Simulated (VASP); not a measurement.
# Gap, carriers and strain in Ca2Ge, part 8 of 9

Wanted: where the band edges of Ca2Ge lie, how heavy the carriers are and how strain moves the gap. The start is a computed cell from the Materials Project.

VASP 6.6.1, plane waves and PAW; the level of theory is named at each step.

So far, least gap on mesh and path (eV): step 3 (bands on a dense mesh, LDA) 0.545; step 5 (bands with spin-orbit coupling, LDA, spin-orbit coupling) 0.512; step 8 (bands on the mesh of the strain series, LDA) 0.545; step 10 (bands of the strained cell, strain hydrostatic -0.5 %, LDA) 0.526; step 12 (bands of the strained cell, strain hydrostatic 0.5 %, LDA) 0.563.

### 16. Bands of the strained cell, strain along x 0.5 %

Level of this step: LDA; plane waves and PAW (Ca_sv, Ge_d) (VASP).

Input file INCAR:

```
SYSTEM = Ca2Ge
PREC = Accurate
ENCUT = 410
EDIFF = 1E-06
NELM = 100
ISMEAR = 0
SIGMA = 0.02
LREAL = .FALSE.
ALGO = Normal
GGA = CA
NBANDS = 30
LORBIT = 11
LWAVE = .FALSE.
LCHARG = .FALSE.
KPAR = 4
ISIF = 2
```

Input file POSCAR:

```
Ca2Ge
1.0
    0.0000000000      3.5937050000      3.5937050000
    3.6116735250      0.0000000000      3.5937050000
    3.6116735250      3.5937050000      0.0000000000
Ca Ge
2 1
Direct
    0.7500000000      0.7500000000      0.7500000000
    0.2500000000      0.2500000000      0.2500000000
    0.0000000000      0.0000000000      0.0000000000
```

Input file KPOINTS:

```
Automatic mesh
0
Gamma
8 8 8
0 0 0
```

Input file KPOINTS_OPT:

```
Line mode
16
Line-mode
Reciprocal
  0.00000000   0.00000000   0.00000000 GAMMA
 -0.50000000  -0.50000000   0.00000000 X

 -0.50000000  -0.50000000   0.00000000 X
 -0.74751863  -0.50000000  -0.24751863 Y

 -0.74751863  -0.50000000  -0.24751863 Y
 -0.74751863  -0.37375931  -0.37375931 S

 -0.74751863  -0.37375931  -0.37375931 S
  0.00000000   0.00000000   0.00000000 GAMMA

  0.00000000   0.00000000   0.00000000 GAMMA
  0.00000000   0.50000000   0.50000000 Z

  0.00000000   0.50000000   0.50000000 Z
 -0.25248137   0.37375931   0.37375931 S1

 -0.25248137   0.37375931   0.37375931 S1
 -0.50000000   0.00000000   0.00000000 N

 -0.50000000   0.00000000   0.00000000 N
 -0.50000000  -0.25000000   0.25000000 P

 -0.50000000  -0.25000000   0.25000000 P
 -0.25248137   0.24751863   0.50000000 Y1

 -0.25248137   0.24751863   0.50000000 Y1
  0.00000000   0.50000000   0.50000000 Z

 -0.50000000  -0.50000000   0.00000000 X
 -0.50000000  -0.25000000   0.25000000 P
```

The projector-augmented-wave data sets are Ca_sv and Ge_d (LDA family, release 64).

Run with:

```console
mpirun -np 4 vasp_std
```

Output:

```text
[... set-up lines as in an earlier step ...]
 entering main loop
       N       E                     dE             d eps       ncg     rms          rms(c)
DAV:   1     0.316027589889E+03    0.31603E+03   -0.14506E+04  4222   0.155E+03
DAV:   2     0.292655402754E+02   -0.28676E+03   -0.27579E+03  3632   0.539E+02
DAV:   3    -0.730697932767E+01   -0.36573E+02   -0.36209E+02  4328   0.118E+02
DAV:   4    -0.121712535328E+02   -0.48643E+01   -0.48274E+01  6844   0.352E+01
[...]
DAV:  11    -0.115208687473E+02    0.37157E-04   -0.68618E-05  4192   0.491E-02    0.133E-02
DAV:  12    -0.115208616029E+02    0.71444E-05   -0.21011E-05  4362   0.338E-02    0.285E-03
DAV:  13    -0.115208617383E+02   -0.13540E-06   -0.22245E-06  3860   0.760E-03
   1 F= -.11520862E+02 E0= -.11520862E+02  d E =-.366443E-42
 Start KPOINTS_OPT (optional k-point list driver)
k-point batch [1-59\176]
       N       E                     dE             ncg
DAV:   1    -0.162989683616E+05   -0.59257E+05     4128
DAV:   2    -0.328697343823E+05   -0.16571E+05     3612
DAV:   3    -0.350494956432E+05   -0.21798E+04     5256
DAV:   4    -0.352143541105E+05   -0.16486E+03     5910
DAV:   5    -0.352183407946E+05   -0.39867E+01     4696
DAV:   6    -0.352183886669E+05   -0.47872E-01     5166
DAV:   7    -0.352183905037E+05   -0.18369E-02     4766
DAV:   8    -0.352183905411E+05   -0.37382E-04     5004
DAV:   9    -0.352183905420E+05   -0.90483E-06     2802
[...]
k-point batch [119-176\176]
       N       E                     dE             ncg
DAV:   1    -0.149636280549E+05   -0.66955E+05     4072
DAV:   2    -0.314262256007E+05   -0.16463E+05     3578
DAV:   3    -0.335968152288E+05   -0.21706E+04     5198
DAV:   4    -0.337698350430E+05   -0.17302E+03     5732
DAV:   5    -0.337738835332E+05   -0.40485E+01     4586
DAV:   6    -0.337739356760E+05   -0.52143E-01     5120
DAV:   7    -0.337739376603E+05   -0.19844E-02     4706
DAV:   8    -0.337739377098E+05   -0.49539E-04     4918
DAV:   9    -0.337739377108E+05   -0.92563E-06     2750
```

The job ended after 3.1 min (4 MPI ranks of AMD EPYC 7R43, shared host; peak memory 1.1 GiB; 12 min of CPU time).

From OUTCAR (step 16):

```text
  Total       -1.7440662     -1.5508466     -1.5508466      0.0000000      0.0000000     -0.0000000
  in kB      -29.9536821    -26.6352087    -26.6352087      0.0000000      0.0000000     -0.0000000
  external PRESSURE =     -27.7413665 kB  Pullay stress =       0.0000000 kB

 POSITION                                       TOTAL-FORCE (eV/Angst)
 -----------------------------------------------------------------------------------
      5.41751      5.39056      5.39056         0.000000      0.000000      0.000000
      1.80584      1.79685      1.79685        -0.000000     -0.000000     -0.000000
      0.00000      0.00000      0.00000         0.000000      0.000000      0.000000
 -----------------------------------------------------------------------------------
    total drift:                                0.000000      0.000000      0.000000

  FREE ENERGIE OF THE ION-ELECTRON SYSTEM (eV)
  ---------------------------------------------------
  free  energy   TOTEN  =       -11.5208617383 eV

  energy  without entropy=      -11.5208617383  energy(sigma->0) =      -11.52086174

[... 2 parts as in an earlier step ...]

[... 1 further part left out ...]
[key lines of the parts left out:]
E-fermi :   2.1779
```

The electronic bands at the labelled points (eV, zero at the valence-band top; v1 is the highest filled band, c1 the lowest empty one):

| point | v4 | v3 | v2 | v1 | c1 | c2 | c3 | c4 |
| --- | --- | --- | --- | --- | --- | --- | --- | --- |
| Γ | -7.30 | -0.42 | -0.40 | -0.40 | 1.15 | 1.80 | 1.80 | 4.92 |
| 0.47 of the way | -7.00 | -1.48 | -0.24 | -0.22 | 1.55 | 2.06 | 2.97 | 3.25 |
| X | -6.59 | -1.99 | -0.02 | -0.02 | 0.54 | 1.62 | 2.44 | 3.77 |
| 0.47 of the way | -6.59 | -1.82 | -0.45 | -0.19 | 0.82 | 1.98 | 2.51 | 3.61 |
| Y | -6.59 | -1.25 | -1.25 | -0.32 | 1.12 | 2.48 | 2.53 | 3.36 |
| 0.47 of the way | -6.60 | -1.51 | -1.01 | -0.21 | 1.07 | 2.40 | 2.58 | 3.30 |
| S | -6.60 | -1.62 | -0.94 | -0.01 | 0.96 | 2.33 | 2.62 | 3.25 |
| 0.47 of the way | -6.91 | -1.54 | -0.49 | -0.16 | 1.88 | 2.13 | 3.16 | 3.50 |
| Γ | -7.30 | -0.42 | -0.40 | -0.40 | 1.15 | 1.80 | 1.80 | 4.92 |
| 0.53 of the way | -6.93 | -1.63 | -0.18 | -0.18 | 1.39 | 2.12 | 2.68 | 3.64 |
| Z | -6.59 | -2.01 | 0.00 | 0.00 | 0.53 | 1.65 | 2.42 | 3.81 |
| 0.47 of the way | -6.59 | -1.92 | -0.33 | 0.00 | 0.67 | 1.87 | 2.46 | 3.67 |
| S1 | -6.60 | -1.62 | -0.94 | -0.01 | 0.96 | 2.33 | 2.62 | 3.25 |
| 0.47 of the way | -6.69 | -1.72 | -0.72 | -0.04 | 1.53 | 2.57 | 2.73 | 3.15 |
| N | -6.76 | -1.96 | -0.10 | -0.08 | 2.37 | 2.39 | 2.49 | 2.89 |
| 0.47 of the way | -6.68 | -1.71 | -0.70 | -0.09 | 1.54 | 2.49 | 2.86 | 2.98 |
| P | -6.59 | -1.24 | -1.24 | -0.32 | 1.10 | 2.49 | 2.49 | 3.33 |
| 0.47 of the way | -6.60 | -1.61 | -0.93 | -0.03 | 0.95 | 2.28 | 2.62 | 3.24 |
| Y1 | -6.59 | -1.25 | -1.25 | -0.32 | 1.12 | 2.48 | 2.53 | 3.36 |
| 0.47 of the way | -6.59 | -1.78 | -0.54 | -0.22 | 0.88 | 2.11 | 2.51 | 3.57 |
| Z | -6.59 | -2.01 | 0.00 | 0.00 | 0.53 | 1.65 | 2.42 | 3.81 |
| jump to X | -6.59 | -1.99 | -0.02 | -0.02 | 0.54 | 1.62 | 2.44 | 3.77 |
| 0.47 of the way | -6.59 | -1.82 | -0.45 | -0.19 | 0.81 | 1.99 | 2.50 | 3.58 |
| P | -6.59 | -1.24 | -1.24 | -0.32 | 1.10 | 2.49 | 2.49 | 3.33 |

Of the projections kept (Ca, Ge), the largest for each band there; the rest of the weight can lie on other orbitals:

| point | v4 | v3 | v2 | v1 | c1 | c2 | c3 | c4 |
| --- | --- | --- | --- | --- | --- | --- | --- | --- |
| Γ | Ge 0.94 | Ge 0.55 | Ge 0.55 | Ge 0.55 | Ge 0.73 | Ca 0.97 | Ca 0.97 | Ca 0.95 |
| X | Ge 0.95 | Ge 0.57 | Ge 0.76 | Ge 0.76 | Ca 0.94 | Ca 0.95 | Ca 1.00 | Ca 0.99 |
| Y | Ge 0.95 | Ge 0.61 | Ge 0.61 | Ge 0.75 | Ca 0.74 | Ca 0.94 | Ca 0.94 | Ca 0.97 |
| S | Ge 0.95 | Ge 0.59 | Ge 0.66 | Ge 0.72 | Ca 0.88 | Ca 0.86 | Ca 0.99 | Ca 0.97 |
| Γ | Ge 0.94 | Ge 0.55 | Ge 0.55 | Ge 0.55 | Ge 0.73 | Ca 0.97 | Ca 0.97 | Ca 0.95 |
| Z | Ge 0.95 | Ge 0.56 | Ge 0.76 | Ge 0.76 | Ca 0.94 | Ca 0.95 | Ca 1.00 | Ca 1.00 |

For the least gap on mesh and path, step 8 gave 0.545 eV; this run, with strain along x 0.5 %, gives 0.531 eV.

### 17. Deformation of the gap

This step: gap under strain, LDA; plane waves and PAW (VASP 6.6.1).

The slopes are differences of the gaps above.

Derived from the runs above.

Linear strain along the axis, or along all three; slopes differ where strain splits an edge or moves it to another point. Gap under strain:

```csv
strain,gap at -0.5 % (eV),gap unstrained (eV),gap at +0.5 % (eV),slope under compression (eV per unit strain),slope under tension (eV per unit strain)
hydrostatic,0.5258,0.5448,0.5629,3.8,3.62
along x,0.5243,0.5448,0.5307,4.1,-2.82
```

### 18. Orbitals for bands with HSE06, ENCUT 410

This step: PBE; plane waves and PAW (Ca_sv, Ge_d) (VASP 6.6.1).

The hybrid starts from PBE orbitals, which saves many expensive cycles.

Input file INCAR:

```
SYSTEM = Ca2Ge
PREC = Accurate
ENCUT = 410
EDIFF = 1E-05
NELM = 100
ISMEAR = 0
SIGMA = 0.02
LREAL = .FALSE.
ALGO = Normal
GGA = PE
NBANDS = 23
LORBIT = 11
LWAVE = .TRUE.
LCHARG = .FALSE.
KPAR = 4
```

Input file POSCAR:

```
Ca2Ge
1.0
    0.0000000000      3.5937050000      3.5937050000
    3.5937050000      0.0000000000      3.5937050000
    3.5937050000      3.5937050000      0.0000000000
Ca Ge
2 1
Direct
    0.7500000000      0.7500000000      0.7500000000
    0.2500000000      0.2500000000      0.2500000000
    0.0000000000      0.0000000000      0.0000000000
```

Input file KPOINTS:

```
Automatic mesh
0
Gamma
4 4 4
0 0 0
```

Run with:

```console
mpirun -np 4 vasp_std
```

Output:

```text
[banner, memory and clock lines left out]
running    4 mpi-ranks, on    1 nodes
 distrk:  each k-point on    1 cores,    4 groups
 distr:  one band on    1 cores,    1 groups

 POSCAR found type information on POSCAR CaGe
 POSCAR found :  2 types and       3 ions
|                                                                             |
|               ----> ADVICE to this user running VASP <----                  |
|                                                                             |
|     You enforced a specific xc type in the INCAR file but a different       |
|     [... a line on the potential file left out ...]
|     I HOPE YOU KNOW WHAT YOU ARE DOING!                                     |
|                                                                             |

 LDA part: xc-table for (Slater+PW92), standard interpolation
 POSCAR, INCAR and KPOINTS ok, starting setup
 FFT: planning ... GRIDC
 FFT: planning ... GRID_SOFT
 FFT: planning ... GRID
 WAVECAR not read
 entering main loop
       N       E                     dE             d eps       ncg     rms          rms(c)
DAV:   1     0.292588442854E+03    0.29259E+03   -0.15550E+04   411   0.203E+03
DAV:   2     0.244421576250E+02   -0.26815E+03   -0.26205E+03   375   0.589E+02
DAV:   3    -0.618896334835E+01   -0.30631E+02   -0.30474E+02   459   0.140E+02
DAV:   4    -0.106177681202E+02   -0.44288E+01   -0.44110E+01   736   0.385E+01
DAV:   5    -0.106950209057E+02   -0.77253E-01   -0.77242E-01   459   0.510E+00    0.546E+00
DAV:   6    -0.101868232201E+02    0.50820E+00   -0.10336E+00   501   0.498E+00    0.301E+00
DAV:   7    -0.100968616740E+02    0.89962E-01   -0.38589E-01   494   0.345E+00    0.831E-01
DAV:   8    -0.100992293479E+02   -0.23677E-02   -0.48456E-02   506   0.290E+00    0.159E-01
DAV:   9    -0.100996429253E+02   -0.41358E-03   -0.78953E-03   524   0.101E+00    0.111E-01
DAV:  10    -0.100996546498E+02   -0.11725E-04   -0.18918E-03   530   0.293E-01    0.288E-02
DAV:  11    -0.100996407097E+02    0.13940E-04   -0.26947E-04   466   0.966E-02    0.142E-02
DAV:  12    -0.100996402384E+02    0.47133E-06   -0.30077E-05   457   0.595E-02
   1 F= -.10099640E+02 E0= -.10099640E+02  d E =-.403401E-31
 writing wavefunctions
```

Run time: 13 s. Hardware: 4 MPI ranks; peak memory 0.68 GiB; 49 s of CPU time.

Parts of OUTCAR (step 18):

```text
   k-points           NKPTS =      8   k-points in BZ     NKDIM =      8   number of bands    NBANDS=     23

   NELECT =      34.0000    total number of electrons

 E-fermi :   2.4182

 k-point     1 :       0.0000    0.0000    0.0000
  band No.  band energies     occupation
    ...
     13     -19.3516      2.00000
     14      -4.9950      2.00000
     15       1.8873      2.00000
     16       1.8873      2.00000
     17       1.8873      2.00000
     18       3.5274      0.00000
     19       4.1865      0.00000
     20       4.1865      0.00000
     21       7.2983      0.00000
     22       7.2983      0.00000
    ...

  Total        0.0841389      0.0841389      0.0841389      0.0000000     -0.0000000      0.0000000
  in kB        1.4522786      1.4522786      1.4522786      0.0000000     -0.0000000      0.0000000
  external PRESSURE =       1.4522786 kB  Pullay stress =       0.0000000 kB

 POSITION                                       TOTAL-FORCE (eV/Angst)
 -----------------------------------------------------------------------------------
      5.39056      5.39056      5.39056         0.000000      0.000000      0.000000
      1.79685      1.79685      1.79685        -0.000000     -0.000000      0.000000
      0.00000      0.00000      0.00000        -0.000000     -0.000000     -0.000000
 -----------------------------------------------------------------------------------
    total drift:                                0.000000      0.000000      0.000000

  FREE ENERGIE OF THE ION-ELECTRON SYSTEM (eV)
  ---------------------------------------------------
  free  energy   TOTEN  =       -10.0996402384 eV

  energy  without entropy=      -10.0996402384  energy(sigma->0) =      -10.09964024

[... 6 parts as in an earlier step ...]

[... 10 further parts left out ...]
```

The PAW data sets were made with LDA, a small mismatch for this functional.

A gap read on the k-mesh alone can miss the band edges.

This step gave:

```
SCF cycles                     : 12
bands                          : 23
irreducible k-points           : 8
symmetry operations            : 48
free energy (TOTEN)            : -10.10 eV
Fermi energy                   : 2.418 eV
pressure                       : 0.1452 GPa
valence top at k               : 0.5, 0.5, 0
conduction bottom at k         : 0.5, 0.5, 0
least direct gap at k          : 0.5, 0.5, 0
gap on the k-mesh              : 0.5593 eV
least direct gap on the k-mesh : 0.5593 eV
```

At this level the gap is 0.56 eV on the k-mesh of the self-consistent run, which can miss the band edges.

[end of part 8 of 9]

[Lines on the potential files, build, host, timing and source positions are cut from VASP's logs without a mark.]

[Logs are printed without paths, hosts, clocks, repeated set-up lines and the standing remarks that a program may print on its own settings, such as how far it seeks lower states.]

[Hosts, paths, dates, database ids (printed as entryN), source tags and the programs' standing remarks are cut or masked in the printed files.]

[In band tables of VASP the shares of atoms and orbitals are scaled to a sum of 1 inside the atoms' spheres.]
